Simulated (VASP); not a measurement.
# LaCuSeO (P4/nmm) in VASP: single point with r2SCAN

Aim: the single point of LaCuSeO with r2SCAN.

Everything below comes from runs of VASP 6.6.1. Logs are shortened: lines on timing, memory, paths and dates and some standing lists are left out, and cuts for length are marked.

## Step 1: The cell of the first run

It takes space group P4/nmm (No. 129, tetragonal). The conventional cell has a = 4.019 Å, b = 4.019 Å, c = 8.693 Å, α = 90.00°, β = 90.00°, γ = 90.00°. Cu (site symmetry -4m2) has 4 Se at 2.49 Å and 4 Cu at 2.84 Å within 3.3 Å. La (site symmetry 4mm) has 4 O at 2.35 Å within 3.1 Å. Se (site symmetry 4mm) has 4 Cu at 2.49 Å and 4 La at 3.29 Å within 3.3 Å. Within 3.1 Å of O (site symmetry -4m2) lie 4 La at 2.35 Å and 4 O at 2.84 Å.

## Step 2: Single point, r2SCAN, collinear spin, zero start

Input file POSCAR:

```
LaCuSeO
1.0
    4.0186013800      0.0000000000      0.0000000000
    0.0000000000      4.0186013800      0.0000000000
    0.0000000000      0.0000000000      8.6925504200
Cu La Se O
2 2 2 2
Direct
    0.2500000000      0.7500000000      0.5000000000
    0.7500000000      0.2500000000      0.5000000000
    0.2500000000      0.2500000000      0.1398000000
    0.7500000000      0.7500000000      0.8602000000
    0.2500000000      0.2500000000      0.6698000000
    0.7500000000      0.7500000000      0.3302000000
    0.2500000000      0.7500000000      0.0000000000
    0.7500000000      0.2500000000      0.0000000000
```

Input file INCAR.step1:

```
PREC = Accurate ; ENCUT = 520
ISMEAR = -5 ; SIGMA = 0.1
LREAL = False ; LASPH = True
NELM = 150 ; ISPIN = 2
MAGMOM = 0 0 0 0 0 0 0 0 ; LMAXMIX = 6
NBANDS = 48 ; GGA = PE
ALGO = Normal ; EDIFF = 1E-4
LWAVE = True ; LCHARG = False
```

Input file INCAR.step2:

```
PREC = Accurate ; ENCUT = 520
EDIFF = 1E-7 ; ISMEAR = -1
SIGMA = 0.1 ; LREAL = False
LASPH = True ; NELM = 150
ALGO = Normal ; ISIF = 2
LWAVE = False ; LCHARG = False
ISPIN = 2 ; MAGMOM = 0 0 0 0 0 0 0 0
LORBIT = 11 ; LMAXMIX = 6
METAGGA = R2SCAN ; LMIXTAU = True
NBANDS = 48 ; ISTART = 1
```

Input file KPOINTS:

```
regular mesh
0
Gamma
  6 6 3
```

Potentials or basis: VASP PAW PBE potentials, release 64 (Cu, La, Se, O).

The run is started by

```bash
$ cat potpaw_PBE.64/Cu/POTCAR potpaw_PBE.64/La/POTCAR potpaw_PBE.64/Se/POTCAR potpaw_PBE.64/O/POTCAR > POTCAR
$ cp INCAR.step1 INCAR
$ mpirun -np 1 vasp_std > vasp.out
$ cp INCAR.step2 INCAR
$ mpirun -np 1 vasp_std > vasp.out
```

OUTCAR:

```text
PREC = Accurate
   ENCUT = 520
   EDIFF = 1E-7
   ISMEAR = -1
   LREAL = False
   LASPH = True
   NELM = 150
   ISIF = 2
   ISPIN = 2
   LORBIT = 11
   METAGGA = R2SCAN
   ISTART = 1

 ion  position               nearest neighbor table
   1  0.250  0.750  0.500-   5 2.49   6 2.49   5 2.49   6 2.49
   2  0.750  0.250  0.500-   5 2.49   6 2.49   6 2.49   5 2.49
   3  0.250  0.250  0.140-   7 2.35   8 2.35   7 2.35   8 2.35
   4  0.750  0.750  0.860-   7 2.35   8 2.35   8 2.35   7 2.35
   5  0.250  0.250  0.670-   1 2.49   2 2.49   1 2.49   2 2.49
   6  0.750  0.750  0.330-   1 2.49   2 2.49   2 2.49   1 2.49
   7  0.250  0.750  0.000-   3 2.35   4 2.35   3 2.35   4 2.35
   8  0.750  0.250  0.000-   3 2.35   4 2.35   4 2.35   3 2.35

  LATTYP: Found a simple tetragonal cell.
 ALAT       =     4.0186013800
 C/A-ratio  =     2.1630785435

  Lattice vectors:

 A1 = (   4.0186013800,   0.0000000000,   0.0000000000)
 A2 = (   0.0000000000,   4.0186013800,   0.0000000000)
 A3 = (   0.0000000000,   0.0000000000,   8.6925504200)

Analysis of symmetry for initial positions (statically):
=====================================================================
 Subroutine PRICEL returns:
 Original cell was already a primitive cell.

 Routine SETGRP: Setting up the symmetry group for a
 simple tetragonal supercell.

 Subroutine GETGRP returns: Found 16 space group operations
 (whereof  4 operations were pure point group operations)
 out of a pool of 16 trial point group operations.

The static configuration has the point symmetry C_2h.
 The point group associated with its full space group is D_4h.

Analysis of symmetry for dynamics (positions and initial velocities):
=====================================================================
 Subroutine PRICEL returns:
 Original cell was already a primitive cell.

 Routine SETGRP: Setting up the symmetry group for a
 simple tetragonal supercell.

 Subroutine GETGRP returns: Found 16 space group operations
 (whereof  4 operations were pure point group operations)
 out of a pool of 16 trial point group operations.

The dynamic configuration has the point symmetry C_2h.
[... 161 lines left out ...]

 number of electron      67.9999998 magnetization      -0.0000000

 Free energy of the ion-electron system (eV)
  ---------------------------------------------------
  ext. energy  EPLUGINS =         0.00000000
  ---------------------------------------------------
  free energy    TOTEN  =      -139.64327619 eV

  energy without entropy =     -139.64326236  energy(sigma->0) =     -139.64326927

 E-fermi :   8.2611     XC(G=0): -11.3306

 val. band max:        7.2674096513   @ k =   0.0000   0.0000   0.0000
 cond. band min:       9.1589663259   @ k =   0.0000   0.0000   0.0000
 fundamental gap:      1.8915566746
 Fermi energy:         8.2611172550

 spin component 1

 k-point     1 :       0.0000    0.0000    0.0000
  band No.  band energies     occupation
      1     -25.7629      1.00000
      2     -25.4963      1.00000
      3     -13.0863      1.00000
      4     -11.8608      1.00000
      5      -9.2053      1.00000
      6      -9.2053      1.00000
[... 969 lines left out ...]
     45      11.1473      0.00000
     46      11.1473      0.00000
 Fermi energy:         8.2611172550

 spin component 2

 k-point     1 :       0.0000    0.0000    0.0000
  band No.  band energies     occupation
      1     -25.7629      1.00000
      2     -25.4963      1.00000
      3     -13.0863      1.00000
      4     -11.8608      1.00000
      5      -9.2053      1.00000
      6      -9.2053      1.00000
[... 969 lines left out ...]
     45      11.1473      0.00000
     46      11.1473      0.00000
 [bands above 46 left out]

------------------------ aborting loop because EDIFF is reached ----------------------------------------

  FORCE on cell =-STRESS in cart. coord.  units (eV):
  Direction    XX          YY          ZZ          XY          YZ          ZX
  --------------------------------------------------------------------------------------
  -------------------------------------------------------------------------------------
  Total        3.1383228      3.1383228      2.9196041      0.0000000      0.0000000      0.0000000
  in kB       35.8188067     35.8188067     33.3224923      0.0000000      0.0000000      0.0000000
  external PRESSURE =      34.9867019 kB  Pullay stress =       0.0000000 kB

 VOLUME and BASIS-vectors are now :
 -----------------------------------------------------------------------------
  energy-cutoff  :      520.00
  volume of cell :      140.38
      direct lattice vectors                 reciprocal lattice vectors
     4.018601380  0.000000000  0.000000000     0.248842795  0.000000000  0.000000000
     0.000000000  4.018601380  0.000000000     0.000000000  0.248842795  0.000000000
     0.000000000  0.000000000  8.692550420     0.000000000  0.000000000  0.115041035

 POSITION                                       TOTAL-FORCE (eV/Angst)
 -----------------------------------------------------------------------------------
      1.00465      3.01395      4.34628        -0.000000      0.000000     -0.000000
      3.01395      1.00465      4.34628         0.000000     -0.000000     -0.000000
      1.00465      1.00465      1.21522         0.000000     -0.000000      0.462337
      3.01395      3.01395      7.47733        -0.000000     -0.000000     -0.462337
      1.00465      1.00465      5.82227         0.000000     -0.000000     -0.052627
      3.01395      3.01395      2.87028        -0.000000     -0.000000      0.052627
      1.00465      3.01395      0.00000         0.000000      0.000000     -0.000000
      3.01395      1.00465      0.00000        -0.000000     -0.000000     -0.000000
 -----------------------------------------------------------------------------------
    total drift:                                0.000000     -0.000000      0.000000

  FREE ENERGIE OF THE ION-ELECTRON SYSTEM (eV)
  ---------------------------------------------------
  free  energy   TOTEN  =      -139.6432761857 eV

  energy  without entropy=     -139.6432623576  energy(sigma->0) =     -139.64326927

 total charge

# of ion       s       p       d       f       tot
--------------------------------------------------
    1        0.337   0.337   9.313   0.000   9.987
    2        0.337   0.337   9.313   0.000   9.987
    3        1.996   5.706   0.653   0.239   8.595
    4        1.996   5.706   0.653   0.239   8.595
    5        1.425   2.480   0.049   0.000   3.954
    6        1.425   2.480   0.049   0.000   3.954
    7        1.576   3.512   0.000   0.000   5.088
    8        1.576   3.512   0.000   0.000   5.088
--------------------------------------------------
tot         10.669  24.072  20.030   0.478  55.249

 magnetization (x)

# of ion       s       p       d       f       tot
--------------------------------------------------
    1        0.000   0.000  -0.000   0.000   0.000
    2        0.000   0.000  -0.000   0.000   0.000
    3        0.000  -0.000   0.000   0.000   0.000
    4        0.000  -0.000   0.000   0.000   0.000
    5       -0.000  -0.000  -0.000   0.000  -0.000
    6       -0.000  -0.000  -0.000   0.000  -0.000
    7        0.000  -0.000   0.000   0.000  -0.000
    8        0.000  -0.000   0.000   0.000  -0.000
--------------------------------------------------
tot          0.000  -0.000  -0.000   0.000  -0.000
```

Run time: 16 min. Hardware: 1 thread of Intel Xeon 6975P-C (Granite Rapids), shared host; peak memory 0.48 GiB.

What came out:

- Free energy: -139.6433 eV
- Pressure: 3.5 GPa
- Largest force: 0.462 eV/Å
- Band gap on the k mesh: 1.89 eV, direct
- Net moment: 0.00 μB per cell
- Valence electrons inside the program's atomic spheres: Cu 9.99; La 8.60; Se 3.95; O 5.09

Forces in eV/Å, atoms in the order of the input:
```
Cu   0.000  0.000  0.000
Cu   0.000  0.000  0.000
La   0.000  0.000  0.462
La   0.000  0.000 -0.462
Se   0.000  0.000 -0.053
Se   0.000  0.000  0.053
O    0.000  0.000  0.000
O    0.000  0.000  0.000
```

Stress tensor (GPa, compression positive):
```
3.58 0.00 0.00
0.00 3.58 0.00
0.00 0.00 3.33
```

Levels at points of the mesh, in eV from the valence-band top:
Spin up:
| k point | band 31 | band 32 | band 33 | band 34 | band 35 | band 36 | band 37 | band 38 |
| --- | --- | --- | --- | --- | --- | --- | --- | --- |
| (0.00, 0.00, 0.00) | -1.41 | -0.57 | 0.00 | 0.00 | 1.89 | 2.20 | 2.49 | 2.61 |
| (0.50, 0.00, 0.00) | -0.91 | -0.91 | -0.75 | -0.75 | 2.51 | 2.51 | 2.84 | 2.84 |
| (0.50, 0.50, 0.00) | -1.98 | -1.98 | -1.26 | -1.26 | 2.73 | 2.73 | 3.20 | 3.20 |
Spin down:
```csv
k point,band 31,band 32,band 33,band 34,band 35,band 36,band 37,band 38
"(0.00, 0.00, 0.00)",-1.41,-0.57,0.00,0.00,1.89,2.20,2.49,2.61
"(0.50, 0.00, 0.00)",-0.91,-0.91,-0.75,-0.75,2.51,2.51,2.84,2.84
"(0.50, 0.50, 0.00)",-1.98,-1.98,-1.26,-1.26,2.73,2.73,3.20,3.20
```

Caveat: the PAW data sets were made with another functional, which shifts forces and pressure a little; spin-orbit coupling is left out, which moves the levels of the heavy elements. A k mesh can miss the band edges.
